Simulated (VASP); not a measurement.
K3NbHOF7, 26 atoms in the cell. The typed cell holds 26 atoms: a = 8.614 Å, b = 8.614 Å, c = 7.144 Å, α = 91.92°, β = 91.92°, γ = 116.54°. The cell comes from a database or a generator and needn't be the stable form of this composition.

- Program: VASP 6.6.1
- Task: single point
- Functional: PBE
- Potentials or basis: VASP PAW PBE potentials, release 64 (K_sv, Nb_sv, H, O, F)
- Cutoff: 520 eV
- k mesh: 1 × 1 × 1
- Occupations: fermi-dirac, width 0.05 eV
- Spin: no spin polarisation
- Dipole correction: no
- Further INCAR settings: LREAL = Auto; ALGO = Normal; EDIFF = 1e-06; NBANDS = 115

Potentials or basis: VASP PAW PBE potentials, release 64 (K_sv, Nb_sv, H, O, F).

Launch:

```sh
$ cat potpaw_PBE.64/K_sv/POTCAR potpaw_PBE.64/Nb_sv/POTCAR potpaw_PBE.64/H/POTCAR potpaw_PBE.64/O/POTCAR potpaw_PBE.64/F/POTCAR > POTCAR
$ mpirun -np 1 vasp_gam > vasp.out
```

Hardware: 1 thread of Intel(R) Xeon(R) Platinum 8488C (Sapphire Rapids) (shared host).

**Question.** How long does it take, and how much memory?

**Answer.** Wall time 110 s on 1 thread of Intel(R) Xeon(R) Platinum 8488C (Sapphire Rapids), with other jobs on the host, peak memory 0.5 GiB. Counts: scf iterations 18, k points 1.
